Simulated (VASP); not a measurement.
# IrRh3 (Pm-3m) in VASP: further runs, part 2 of 2

VASP 6.6.1. Earlier steps stand in the parts before.

## (7) Relaxation of cell and atoms, PBEsol+D3(BJ)

This run uses another cell than the first one, of 13.90 Å³/atom.

INCAR reads:

```
PREC     = Accurate       # precision mode
ENCUT    = 500            # plane-wave cutoff, eV
EDIFF    = 1E-7           # SCF threshold, eV
ISMEAR   = -1             # smearing method
SIGMA    = 0.1            # smearing width, eV
LREAL    = F              # projectors in reciprocal space
LASPH    = T              # aspherical terms in the spheres
NELM     = 120            # most SCF steps
ALGO     = Normal         # electronic algorithm
ISIF     = 3              # what is computed and relaxed
LWAVE    = F              # write WAVECAR
LCHARG   = F              # write CHGCAR
GGA      = PS             # functional
IVDW     = 12             # dispersion correction
IBRION   = 2              # ionic algorithm
NSW      = 80             # ionic steps
EDIFFG   = -0.01          # ionic threshold
GGA_COMPAT= F            
NELMIN   = 4
```

KPOINTS reads:

```
regular mesh
0
Gamma
  6 6 6
```

POSCAR reads:

```
IrRh3
1.0
    3.8170600000      0.0000000000      0.0000000000
    0.0000000000      3.8170600000      0.0000000000
    0.0000000000      0.0000000000      3.8170600000
Ir Rh
1 3
Direct
    0.0000000000      0.0000000000      0.0000000000
    0.0000000000      0.5000000000      0.5000000000
    0.5000000000      0.0000000000      0.5000000000
    0.5000000000      0.5000000000      0.0000000000
```

Potentials or basis: VASP PAW PBE potentials, release 64 (Ir, Rh_pv).

Run with:

```sh
cat potpaw_PBE.64/Ir/POTCAR potpaw_PBE.64/Rh_pv/POTCAR > POTCAR
mpirun -np 1 vasp_std > vasp.out
```

OUTCAR:

```text
PREC = Accurate
   ENCUT = 500
   EDIFF = 1E-7
   ISMEAR = -1
   LREAL = F
   LASPH = T
   NELM = 120
   ISIF = 3
   GGA = PS
   IVDW = 12
   IBRION = 2
   NSW = 80
   EDIFFG = -0.01
   NELMIN = 4
 IVDW          = 12

 ion  position               nearest neighbor table
   1  0.000  0.000  0.000-   2 2.70   3 2.70   4 2.70   2 2.70   3 2.70   2 2.70   4 2.70   2 2.70
                             3 2.70   4 2.70   3 2.70   4 2.70
   2  0.000  0.500  0.500-   1 2.70   3 2.70   4 2.70   1 2.70   4 2.70   1 2.70   3 2.70   1 2.70
                             3 2.70   4 2.70   4 2.70   3 2.70
   3  0.500  0.000  0.500-   1 2.70   2 2.70   4 2.70   1 2.70   4 2.70   2 2.70   4 2.70   4 2.70
                             1 2.70   2 2.70   1 2.70   2 2.70
   4  0.500  0.500  0.000-   1 2.70   2 2.70   3 2.70   2 2.70   3 2.70   1 2.70   3 2.70   3 2.70
                             1 2.70   2 2.70   2 2.70   1 2.70

  LATTYP: Found a simple cubic cell.
 ALAT       =     3.8170600000

  Lattice vectors:

 A1 = (   3.8170600000,   0.0000000000,   0.0000000000)
 A2 = (   0.0000000000,   3.8170600000,   0.0000000000)
 A3 = (   0.0000000000,   0.0000000000,   3.8170600000)

Analysis of symmetry for initial positions (statically):
=====================================================================
 Subroutine PRICEL returns:
 Original cell was already a primitive cell.

 Routine SETGRP: Setting up the symmetry group for a
[... 144 lines left out ...]
   GGA     = PS    functional components
   LHFCALC =     F    Hartree Fock is set to
   AEXX    =    0.0000 exact exchange contribution
   IVDW    =    12    specifies the selected vdW correction
   LEPSILON=     F    determine dielectric tensor
   LRPA    =     F    only Hartree local field effects (RPA)
 conjugate gradient relaxation of ions
 non-spin polarized calculation
  energy-cutoff  :      500.00
  volume of cell :       55.61
 maximum number of plane-waves:      1434
 NGX is ok and might be reduce to    28
   NGX = 13   NGY = 13   NGZ = 13

--------------------------------------- Ionic step        1  -------------------------------------------

 number of electron      54.0000041 magnetization

 Free energy of the ion-electron system (eV)
  ---------------------------------------------------
  ext. energy  EPLUGINS =         0.00000000
  ---------------------------------------------------
  free energy    TOTEN  =       -34.37631278 eV

  energy without entropy =      -34.23442949  energy(sigma->0) =      -34.30537114

------------------------ aborting loop because EDIFF is reached ----------------------------------------

 Edisp (eV)   -2.52689

 E8    (eV) :    -1.7138
[... 243 lines left out ...]
--------------------------------------- Ionic step        7  -------------------------------------------

 number of electron      54.0000015 magnetization

 Free energy of the ion-electron system (eV)
  ---------------------------------------------------
  ext. energy  EPLUGINS =         0.00000000
  ---------------------------------------------------
  free energy    TOTEN  =       -34.36456072 eV

  energy without entropy =      -34.23531646  energy(sigma->0) =      -34.29993859

 E-fermi :  12.0421     XC(G=0): -14.4388

 val. band max:       11.9639036090   @ k =   0.5000   0.0000   0.0000
 cond. band min:      12.0458318443   @ k =   0.3333   0.3333   0.0000
 fundamental gap:      0.0819282354
 Fermi energy:        12.0421389600

 k-point     1 :       0.0000    0.0000    0.0000
  band No.  band energies     occupation
      1     -35.1076      2.00000
      2     -35.1076      2.00000
      3     -35.1076      2.00000
      4     -34.7855      2.00000
      5     -34.7855      2.00000
      6     -34.7855      2.00000
[... 724 lines left out ...]
  FREE ENERGIE OF THE ION-ELECTRON SYSTEM (eV)
  ---------------------------------------------------
  free  energy   TOTEN  =       -37.0033701229 eV

  energy  without entropy=      -36.8741258636  energy(sigma->0) =      -36.93874799

 reached required accuracy - stopping structural energy minimisation
```

It took 3.6 min on 1 thread of Intel Xeon 8481C, shared host; peak memory 0.19 GiB.

What came out:

```
Free energy                           : -37.0034 eV
Relaxed volume                        : 13.32 Å³/atom
Relaxed cell                          : a = 3.763 Å, b = 3.763 Å, c = 3.763 Å, α = 90.00°, β = 90.00°, γ = 90.00°
Space group after relaxing (to 0.1 Å) : Pm-3m (No. 221)
Energy gained by relaxing             : 25.0 meV/atom
Ionic steps                           : 7
Pressure after relaxing               : 0.0 GPa
Band gap on the k mesh                : zero (bands 27 and 28 overlap by 2.02 eV)
Dispersion energy per atom            : -0.660 eV
```

The path:
```csv
step,energy change (eV),largest force (eV/Å),pressure (GPa),volume (Å³)
1,0.0000,0.0000,-13.15,55.61
2,0.9443,0.0000,59.88,46.93
3,-0.0999,0.0000,-0.73,53.39
4,-0.1002,0.0000,-0.15,53.30
5,-0.1002,0.0000,0.15,53.26
6,-0.1001,0.0000,-0.37,53.34
7,-0.1002,0.0000,0.01,53.28
```

Final structure:
```yaml
crystal:
  lattice:
    - [3.76283, 0.00000, 0.00000]
    - [0.00000, 3.76283, 0.00000]
    - [0.00000, 0.00000, 3.76283]
  atoms:
    - { symbol: Ir, position: [0.00000, 0.00000, 0.00000] }
    - { symbol: Rh, position: [0.00000, 0.50000, 0.50000] }
    - { symbol: Rh, position: [0.50000, 0.00000, 0.50000] }
    - { symbol: Rh, position: [0.50000, 0.50000, 0.00000] }
```

Levels at points of the mesh, in eV from the Fermi level:
| k point | band 24 | band 25 | band 26 | band 27 | band 28 | band 29 | band 30 | band 31 |
| --- | --- | --- | --- | --- | --- | --- | --- | --- |
| (0.00, 0.00, 0.00) | 0.85 | 0.93 | 0.93 | 0.93 | 1.51 | 1.51 | 1.51 | 2.87 |
| (0.50, 0.00, 0.00) | -1.55 | -1.55 | -1.47 | -1.32 | -0.41 | -0.08 | 0.93 | 1.50 |
| (0.50, 0.50, 0.00) | -2.16 | -2.02 | -1.38 | -1.29 | -1.09 | -1.09 | 2.90 | 2.97 |
| (0.50, 0.50, 0.50) | 0.19 | 0.47 | 0.48 | 0.48 | 0.86 | 0.86 | 0.89 | 0.89 |

Caveat: the PAW data sets were made with another functional, which shifts forces and pressure a little; spin-orbit coupling is left out, which moves the levels of the heavy elements.

## (8) Summary

```tsv
task	level	potentials or basis	cell	gap on the mesh (eV)	pressure (GPa)	relaxed volume (Å³/atom)
single point	PBEsol+D3(BJ)	VASP PAW PBE potentials, release 64 (Ir, Rh_pv)	a = 3.762 Å, 4 atoms	none	0.2	-
single point	PBEsol	VASP PAW PBE potentials, release 64 (Ir, Rh_pv)	a = 3.792 Å, 4 atoms	none	0.2	-
single point	LDA	VASP PAW LDA potentials, release 64 (Ir, Rh_pv)	a = 3.768 Å, 4 atoms	none	1.3	-
relaxation of cell and atoms	PBEsol	VASP PAW PBE potentials, release 64 (Ir, Rh_pv)	relaxed from a = 3.817 Å, 4 atoms	none	0.0	13.64
relaxation of cell and atoms	LDA	VASP PAW LDA potentials, release 64 (Ir, Rh_pv)	relaxed from a = 3.817 Å, 4 atoms	none	-0.1	13.43
relaxation of cell and atoms	PBEsol+D3(BJ)	VASP PAW PBE potentials, release 64 (Ir, Rh_pv)	relaxed from a = 3.817 Å, 4 atoms	none	0.0	13.32
```

Alike in all rows: no spin polarisation; k mesh 6 × 6 × 6; cutoff (eV) 500; smearing fermi-dirac 0.1 eV.

Caveats: spin-orbit coupling is left out, which moves the levels of the heavy elements; the PAW data sets were made with another functional, which shifts forces and pressure a little (at least some runs).

Total energies depend on the potentials used, so only differences within one code and one set of settings carry meaning.

The gap in the log of VASP goes by the Fermi energy; the results here count the filled bands.